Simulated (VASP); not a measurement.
# SrMg (Pm-3m) in VASP: further runs

The runs below take SrMg through single point, with r2SCAN.

Everything below comes from runs of VASP 6.6.1. Logs are shortened: lines on timing, memory, paths and dates and some standing lists are left out, and cuts for length are marked.

### 1 The cell of the first run

The structure is cubic, space group Pm-3m (No. 221). Conventional cell: a = 3.783 Å, b = 3.783 Å, c = 3.783 Å, α = 90.00°, β = 90.00°, γ = 90.00°. Sr (site symmetry m-3m) has 8 Mg at 3.28 Å and 6 Sr at 3.78 Å within 4.3 Å. Mg (site symmetry m-3m) has 8 Sr at 3.28 Å and 6 Mg at 3.78 Å within 4.3 Å.

### 2 Single point, r2SCAN (strain -0.030 along x and y, -0.030 along z)

POSCAR reads:

```
SrMg
1.0
    3.7830000000      0.0000000000      0.0000000000
    0.0000000000      3.7830000000      0.0000000000
    0.0000000000      0.0000000000      3.7830000000
Sr Mg
1 1
Direct
    0.5000000000      0.5000000000      0.5000000000
    0.0000000000      0.0000000000      0.0000000000
```

INCAR.step1 reads:

```
PREC = Accurate
ENCUT = 520
ISMEAR = 0
SIGMA = 0.15
LREAL = F
LASPH = T
NELM = 100
NBANDS = 13
GGA = PE
ALGO = Normal
EDIFF = 1E-4
LWAVE = T
LCHARG = F
```

INCAR.step2 reads:

```
PREC = Accurate
ENCUT = 520
EDIFF = 1E-7
ISMEAR = 0
SIGMA = 0.15
LREAL = F
LASPH = T
NELM = 100
ALGO = Normal
ISIF = 2
LWAVE = F
LCHARG = F
METAGGA = R2SCAN
LMIXTAU = T
NBANDS = 13
ISTART = 1
```

KPOINTS reads:

```
Automatic mesh
0
Gamma
  12 12 12
```

Potentials or basis: VASP PAW PBE potentials, release 64 (Sr_sv, Mg).

The run is started by

```bash
$ cat potpaw_PBE.64/Sr_sv/POTCAR potpaw_PBE.64/Mg/POTCAR > POTCAR
$ cp INCAR.step1 INCAR
$ mpirun -np 1 vasp_std > vasp.out
$ cp INCAR.step2 INCAR
$ mpirun -np 1 vasp_std > vasp.out
```

OUTCAR:

```text
PREC = Accurate
   ENCUT = 520
   EDIFF = 1E-7
   ISMEAR = 0
   LREAL = F
   LASPH = T
   NELM = 100
   ISIF = 2
   METAGGA = R2SCAN
   ISTART = 1

 ion  position               nearest neighbor table
   1  0.500  0.500  0.500-   2 3.28   2 3.28   2 3.28   2 3.28   2 3.28   2 3.28   2 3.28   2 3.28

   2  0.000  0.000  0.000-   1 3.28   1 3.28   1 3.28   1 3.28   1 3.28   1 3.28   1 3.28   1 3.28

  LATTYP: Found a simple cubic cell.
 ALAT       =     3.7830000000

  Lattice vectors:

 A1 = (   3.7830000000,   0.0000000000,   0.0000000000)
 A2 = (   0.0000000000,   3.7830000000,   0.0000000000)
 A3 = (   0.0000000000,   0.0000000000,   3.7830000000)

Analysis of symmetry for initial positions (statically):
=====================================================================
 Subroutine PRICEL returns:
 Original cell was already a primitive cell.

 Routine SETGRP: Setting up the symmetry group for a
 simple cubic supercell.

 Subroutine GETGRP returns: Found 48 space group operations
 (whereof 48 operations were pure point group operations)
 out of a pool of 48 trial point group operations.

The static configuration has the point symmetry O_h .

Analysis of symmetry for dynamics (positions and initial velocities):
=====================================================================
 Subroutine PRICEL returns:
 Original cell was already a primitive cell.

 Routine SETGRP: Setting up the symmetry group for a
 simple cubic supercell.

 Subroutine GETGRP returns: Found 48 space group operations
 (whereof 48 operations were pure point group operations)
 out of a pool of 48 trial point group operations.

The dynamic configuration has the point symmetry O_h .

 Subroutine INISYM returns: Found 48 space group operations
 (whereof 48 operations are pure point group operations),
 and found     1 'primitive' translations

----------------------------------------------------------------------------------------

                                     Primitive cell

  volume of cell :      54.1388

  direct lattice vectors                    reciprocal lattice vectors
     3.783000000  0.000000000  0.000000000     0.264340471  0.000000000  0.000000000
     0.000000000  3.783000000  0.000000000     0.000000000  0.264340471  0.000000000
     0.000000000  0.000000000  3.783000000     0.000000000  0.000000000  0.264340471

  length of vectors
     3.783000000  3.783000000  3.783000000     0.264340471  0.264340471  0.264340471

  position of ions in fractional coordinates (direct lattice)
     0.500000000  0.500000000  0.500000000
     0.000000000  0.000000000  0.000000000

  ion indices of the primitive-cell ions
   primitive index   ion index
                 1           1
                 2           2

----------------------------------------------------------------------------------------

 KPOINTS: Automatic mesh

Automatic generation of k-mesh.
 Grid dimensions read from file:
 generate k-points for:   12   12   12

 Generating k-lattice:

  Cartesian coordinates                     Fractional coordinates (reciprocal lattice)
     0.022028373  0.000000000  0.000000000     0.083333333  0.000000000  0.000000000
     0.000000000  0.022028373  0.000000000     0.000000000  0.083333333  0.000000000
     0.000000000  0.000000000  0.022028373     0.000000000  0.000000000  0.083333333

  Length of vectors
     0.022028373  0.022028373  0.022028373

  Shift w.r.t. Gamma in fractional coordinates (k-lattice)
     0.000000000  0.000000000  0.000000000

 Subroutine IBZKPT returns following result:
 ===========================================

 Found     84 irreducible k-points:

 Following reciprocal coordinates:
            Coordinates               Weight
  0.000000  0.000000  0.000000      1.000000
  0.083333  0.000000  0.000000      6.000000
  0.166667  0.000000  0.000000      6.000000
  0.250000  0.000000  0.000000      6.000000
  0.333333  0.000000  0.000000      6.000000
  0.416667  0.000000  0.000000      6.000000
[... 16 lines left out ...]
  0.333333  0.333333  0.000000     12.000000
  0.416667  0.333333  0.000000     24.000000
 [... further k-points ...]
   k-points           NKPTS =     84   k-points in BZ     NKDIM =     84   number of bands    NBANDS=     13
   number of dos      NEDOS =    301   number of ions     NIONS =      2
   total plane-waves  NPLWV =  21952
   dimension x,y,z NGX =    28 NGY =   28 NGZ =   28
   dimension x,y,z NGXF=    56 NGYF=   56 NGZF=   56
   ions per type =               1   1
   NGX,Y,Z   is equivalent  to a cutoff of  12.30, 12.30, 12.30 a.u.
   NGXF,Y,Z  is equivalent  to a cutoff of  24.61, 24.61, 24.61 a.u.
 SYSTEM =  unknown system
   PREC   = accura    normal or accurate (medium, high low for compatibility)
   ISTART =      1    job   : 0-new  1-cont  2-samecut
   ICHARG =      0    charge: 1-file 2-atom 10-const
   ISPIN  =      1    spin polarized calculation?
   LNONCOLLINEAR =      F non collinear calculations
   LSORBIT =      F    spin-orbit coupling
   LASPH  =      T    aspherical Exc in radial PAW
   ENCUT  =  520.0 eV  38.22 Ry    6.18 a.u.   7.03  7.03  7.03*2*pi/ulx,y,z
   NELM   =    100;   NELMIN=  2; NELMDL=  0     # of ELM steps
   EDIFF  = 0.1E-06   stopping-criterion for ELM
   LREAL  =      F    real-space projection
   EDIFFG = 0.1E-05   stopping-criterion for IOM
   NSW    =      0    number of steps for IOM
   IBRION =     -1    ionic relax: 0-MD 1-quasi-New 2-CG
   NFREE  =      0    steps in history (QN), initial steepest desc. (CG)
   ISIF   =      2    stress and relaxation
   ISYM   =      2    0-nonsym 1-usesym 2-fastsym
   POTIM  = 0.5000    time-step for ionic-motion
   TEBEG  =    0.0;   TEEND  =   0.0 temperature during run
   PSTRESS=    0.0 pullay stress
   NELECT =      12.0000    total number of electrons
   NUPDOWN=      -1.0000    fix difference up-down
   EMIN   =  10.00;   EMAX   =-10.00  energy-range for DOS
   EFERMI =   0.00;   METHOD = LEGACY
   ISMEAR =     0;   SIGMA  =   0.15  broadening in eV -4-tet -1-fermi 0-gaus
   EFERMI_NEDOS =   21; number of points for ismear=-14 and -15
   IALGO  =     38    algorithm
   IMIX   =      4    mixing-type and parameters
     AMIX     =   0.40;   BMIX     =  1.00
     AMIX_MAG =   1.60;   BMIX_MAG =  1.00
  volume/ion in A,a.u.               =      27.07       182.67
  Fermi-wavevector in a.u.,A,eV,Ry     =   0.990753  1.872252 13.355374  0.981592
  Thomas-Fermi vector in A             =   2.122446
   LORBIT       =      0    0 simple, 1 ext, 2 COOP (PROOUT), +10 PAW based schemes
   METAGGA = R2SCAN    functional components
   LHFCALC =     F    Hartree Fock is set to
   AEXX    =    0.0000 exact exchange contribution
   IVDW    =     0    specifies the selected vdW correction
   LEPSILON=     F    determine dielectric tensor
   LRPA    =     F    only Hartree local field effects (RPA)
 non-spin polarized calculation
 Gauss-broadening in eV      SIGMA  =   0.15
  energy-cutoff  :      520.00
  volume of cell :       54.14
 maximum number of plane-waves:      1478
   NGX = 15   NGY = 15   NGZ = 15

 number of electron      11.9999999 magnetization

 Free energy of the ion-electron system (eV)
  ---------------------------------------------------
  ext. energy  EPLUGINS =         0.00000000
  ---------------------------------------------------
  free energy    TOTEN  =       -18.81529753 eV

  energy without entropy =      -18.80272684  energy(sigma->0) =      -18.80901219

 E-fermi :   3.2263     XC(G=0):  -9.4881

 val. band max:        3.2148939000   @ k =   0.2500   0.0833   0.0833
 cond. band min:       3.3073331837   @ k =   0.2500   0.1667   0.0000
 fundamental gap:      0.0924392837
 Fermi energy:         3.2263119717

 k-point     1 :       0.0000    0.0000    0.0000
  band No.  band energies     occupation
      1     -33.5265      2.00000
      2     -14.8532      2.00000
      3     -14.8532      2.00000
      4     -14.8532      2.00000
      5      -2.4782      2.00000
      6       3.9467      0.00000
      7       3.9467      0.00000
      8       8.3910      0.00000
      9       8.3910      0.00000
     10       8.3910      0.00000
     11       9.1171      0.00000
     12       9.1171      0.00000
     13       9.1171      0.00000

 k-point     2 :       0.0833    0.0000    0.0000
  band No.  band energies     occupation
      1     -33.5247      2.00000
      2     -14.8823      2.00000
      3     -14.8506      2.00000
      4     -14.8506      2.00000
      5      -2.3766      2.00000
      6       3.8914      0.00000
      7       4.0061      0.00000
      8       7.9398      0.00000
      9       7.9398      0.00000
     10       8.2595      0.00000
     11       9.1474      0.00000
     12       9.5747      0.00000
     13       9.5747      0.00000

 k-point     3 :       0.1667    0.0000    0.0000
  band No.  band energies     occupation
      1     -33.5198      2.00000
      2     -14.9604      2.00000
      3     -14.8434      2.00000
      4     -14.8434      2.00000
      5      -2.0803      2.00000
      6       3.6470      0.00007
      7       4.1797      0.00000
      8       7.3047      0.00000
      9       7.3047      0.00000
     10       8.1379      0.00000
     11       9.2329      0.00000
     12      10.2412      0.00000
     13      10.2412      0.00000

 k-point     4 :       0.2500    0.0000    0.0000
  band No.  band energies     occupation
      1     -33.5130      2.00000
      2     -15.0646      2.00000
      3     -14.8335      2.00000
      4     -14.8335      2.00000
      5      -1.6106      2.00000
      6       3.1072      1.73840
      7       4.4518      0.00000
      8       6.7448      0.00000
      9       6.7448      0.00000
     10       8.4088      0.00000
     11       9.3562      0.00000
     12      10.8379      0.00000
     13      10.8874      0.00000

 k-point     5 :       0.3333    0.0000    0.0000
  band No.  band energies     occupation
      1     -33.5063      2.00000
      2     -15.1661      2.00000
      3     -14.8236      2.00000
      4     -14.8236      2.00000
      5      -0.9950      2.00000
      6       2.3286      2.00000
      7       4.7845      0.00000
      8       6.3160      0.00000
      9       6.3160      0.00000
     10       9.1362      0.00000
     11       9.4883      0.00000
     12       9.8505      0.00000
     13      11.4827      0.00000
[... 257 lines left out ...]
 k-point    22 :       0.5000    0.2500    0.0000
  band No.  band energies     occupation
      1     -33.4868      2.00000
      2     -15.2277      2.00000
      3     -15.0060      2.00000
      4     -14.7946      2.00000
      5       0.5568      2.00000
      6       1.5718      2.00000
      7       4.3408      0.00000
      8       5.3704      0.00000
      9       6.3663      0.00000
     10       7.8623      0.00000
     11      10.2069      0.00000
     12      11.1536      0.00000
     13      11.4033      0.00000

 k-point    23 :       0.3333    0.3333    0.0000
  band No.  band energies     occupation
      1     -33.4869      2.00000
      2     -15.1238      2.00000
      3     -15.1079      2.00000
      4     -14.7947      2.00000
      5       0.0395      2.00000
      6       2.6887      2.00000
      7       3.6044      0.00036
      8       5.6058      0.00000
      9       6.7541      0.00000
     10       7.3664      0.00000
     11       9.8957      0.00000
     12       9.9623      0.00000
     13      12.4815      0.00000

 k-point    24 :       0.4167    0.3333    0.0000
  band No.  band energies     occupation
      1     -33.4821      2.00000
      2     -15.1844      2.00000
      3     -15.1032      2.00000
      4     -14.7876      2.00000
      5       0.4054      2.00000
      6       2.3861      2.00000
      7       3.7373      0.00000
      8       5.2749      0.00000
      9       6.6859      0.00000
     10       7.3229      0.00000
     11      10.1637      0.00000
     12      10.5603      0.00000
     13      11.9899      0.00000

 [... further k-points ...]
[... 5 lines left out ...]
  --------------------------------------------------------------------------------------
  -------------------------------------------------------------------------------------
  Total        3.7370692      3.7370692      3.7370692      0.0000000      0.0000000      0.0000000
  in kB      110.5942882    110.5942882    110.5942882      0.0000000      0.0000000      0.0000000
  external PRESSURE =     110.5942882 kB  Pullay stress =       0.0000000 kB

 VOLUME and BASIS-vectors are now :
 -----------------------------------------------------------------------------
  energy-cutoff  :      520.00
  volume of cell :       54.14
      direct lattice vectors                 reciprocal lattice vectors
     3.783000000  0.000000000  0.000000000     0.264340471  0.000000000  0.000000000
     0.000000000  3.783000000  0.000000000     0.000000000  0.264340471  0.000000000
     0.000000000  0.000000000  3.783000000     0.000000000  0.000000000  0.264340471

 POSITION                                       TOTAL-FORCE (eV/Angst)
 -----------------------------------------------------------------------------------
      1.89150      1.89150      1.89150         0.000000      0.000000      0.000000
      0.00000      0.00000      0.00000         0.000000      0.000000      0.000000
 -----------------------------------------------------------------------------------
    total drift:                                0.000000      0.000000      0.000000

  FREE ENERGIE OF THE ION-ELECTRON SYSTEM (eV)
  ---------------------------------------------------
  free  energy   TOTEN  =       -18.8152975349 eV

  energy  without entropy=      -18.8027268363  energy(sigma->0) =      -18.80901219
```

It took 72 s on 1 thread of Intel Xeon 6975P-C (Granite Rapids), shared host; peak memory 0.21 GiB.

Results:

* Free energy: -18.8153 eV
* Pressure: 11.1 GPa
* Band gap on the k mesh: zero (bands 6 and 7 overlap by 1.78 eV)

Caveat: the cell differs from its parent crystal (strain -0.030 along x and y, -0.030 along z); the cell stands under pressure; the PAW data sets were made with another functional, which shifts forces and pressure a little.

### 3 Single point, r2SCAN (strain -0.015 along x and y, -0.015 along z)

POSCAR reads:

```
SrMg
1.0
    3.8415000000      0.0000000000      0.0000000000
    0.0000000000      3.8415000000      0.0000000000
    0.0000000000      0.0000000000      3.8415000000
Sr Mg
1 1
Direct
    0.5000000000      0.5000000000      0.5000000000
    0.0000000000      0.0000000000      0.0000000000
```

INCAR.step1 reads:

```
PREC = Accurate
ENCUT = 520
ISMEAR = 0
SIGMA = 0.15
LREAL = False
LASPH = True
NELM = 60
NBANDS = 13
GGA = PE
ALGO = Normal
EDIFF = 1E-4
LWAVE = True
LCHARG = False
```

INCAR.step2 reads:

```
PREC = Accurate
ENCUT = 520
EDIFF = 1E-6
ISMEAR = 0
SIGMA = 0.15
LREAL = False
LASPH = True
NELM = 60
ALGO = Normal
ISIF = 2
LWAVE = False
LCHARG = False
METAGGA = R2SCAN
LMIXTAU = True
NBANDS = 13
ISTART = 1
```

KPOINTS is that of step 2.

Potentials or basis: VASP PAW PBE potentials, release 64 (Sr_sv, Mg).

The run is started by

```bash
$ cat potpaw_PBE.64/Sr_sv/POTCAR potpaw_PBE.64/Mg/POTCAR > POTCAR
$ cp INCAR.step1 INCAR
$ mpirun -np 1 vasp_std > vasp.out
$ cp INCAR.step2 INCAR
$ mpirun -np 1 vasp_std > vasp.out
```

Run time: 79 s. Hardware: 1 thread of Intel Xeon 6975P-C (Granite Rapids), shared host; peak memory 0.22 GiB.

The run converged. Its results:

```yaml
Free_energy: -18.9720 eV
Pressure: 8.7 GPa
Band_gap_on_the_k_mesh: zero (bands 6 and 7 overlap by 1.75 eV)
```

Levels at points of the mesh, in eV from the Fermi level:
```tsv
k point	band 2	band 3	band 4	band 5	band 6	band 7	band 8	band 9	band 10	band 11
(0.00, 0.00, 0.00)	-18.16	-18.16	-18.16	-5.60	0.79	0.79	4.94	4.94	4.94	5.75
(0.50, 0.00, 0.00)	-18.52	-18.13	-18.13	-2.77	-2.55	2.02	2.69	2.69	5.59	6.23
(0.50, 0.50, 0.00)	-18.45	-18.45	-18.10	-2.56	0.20	0.20	0.70	3.68	3.68	7.50
(0.50, 0.50, 0.50)	-18.40	-18.40	-18.40	-0.96	-0.96	-0.96	1.67	4.39	4.39	4.39
```

Caveat: the cell differs from its parent crystal (strain -0.015 along x and y, -0.015 along z); the cell stands under pressure; the PAW data sets were made with another functional, which shifts forces and pressure a little.

The gap in the log of VASP goes by the Fermi energy; the results here count the filled bands.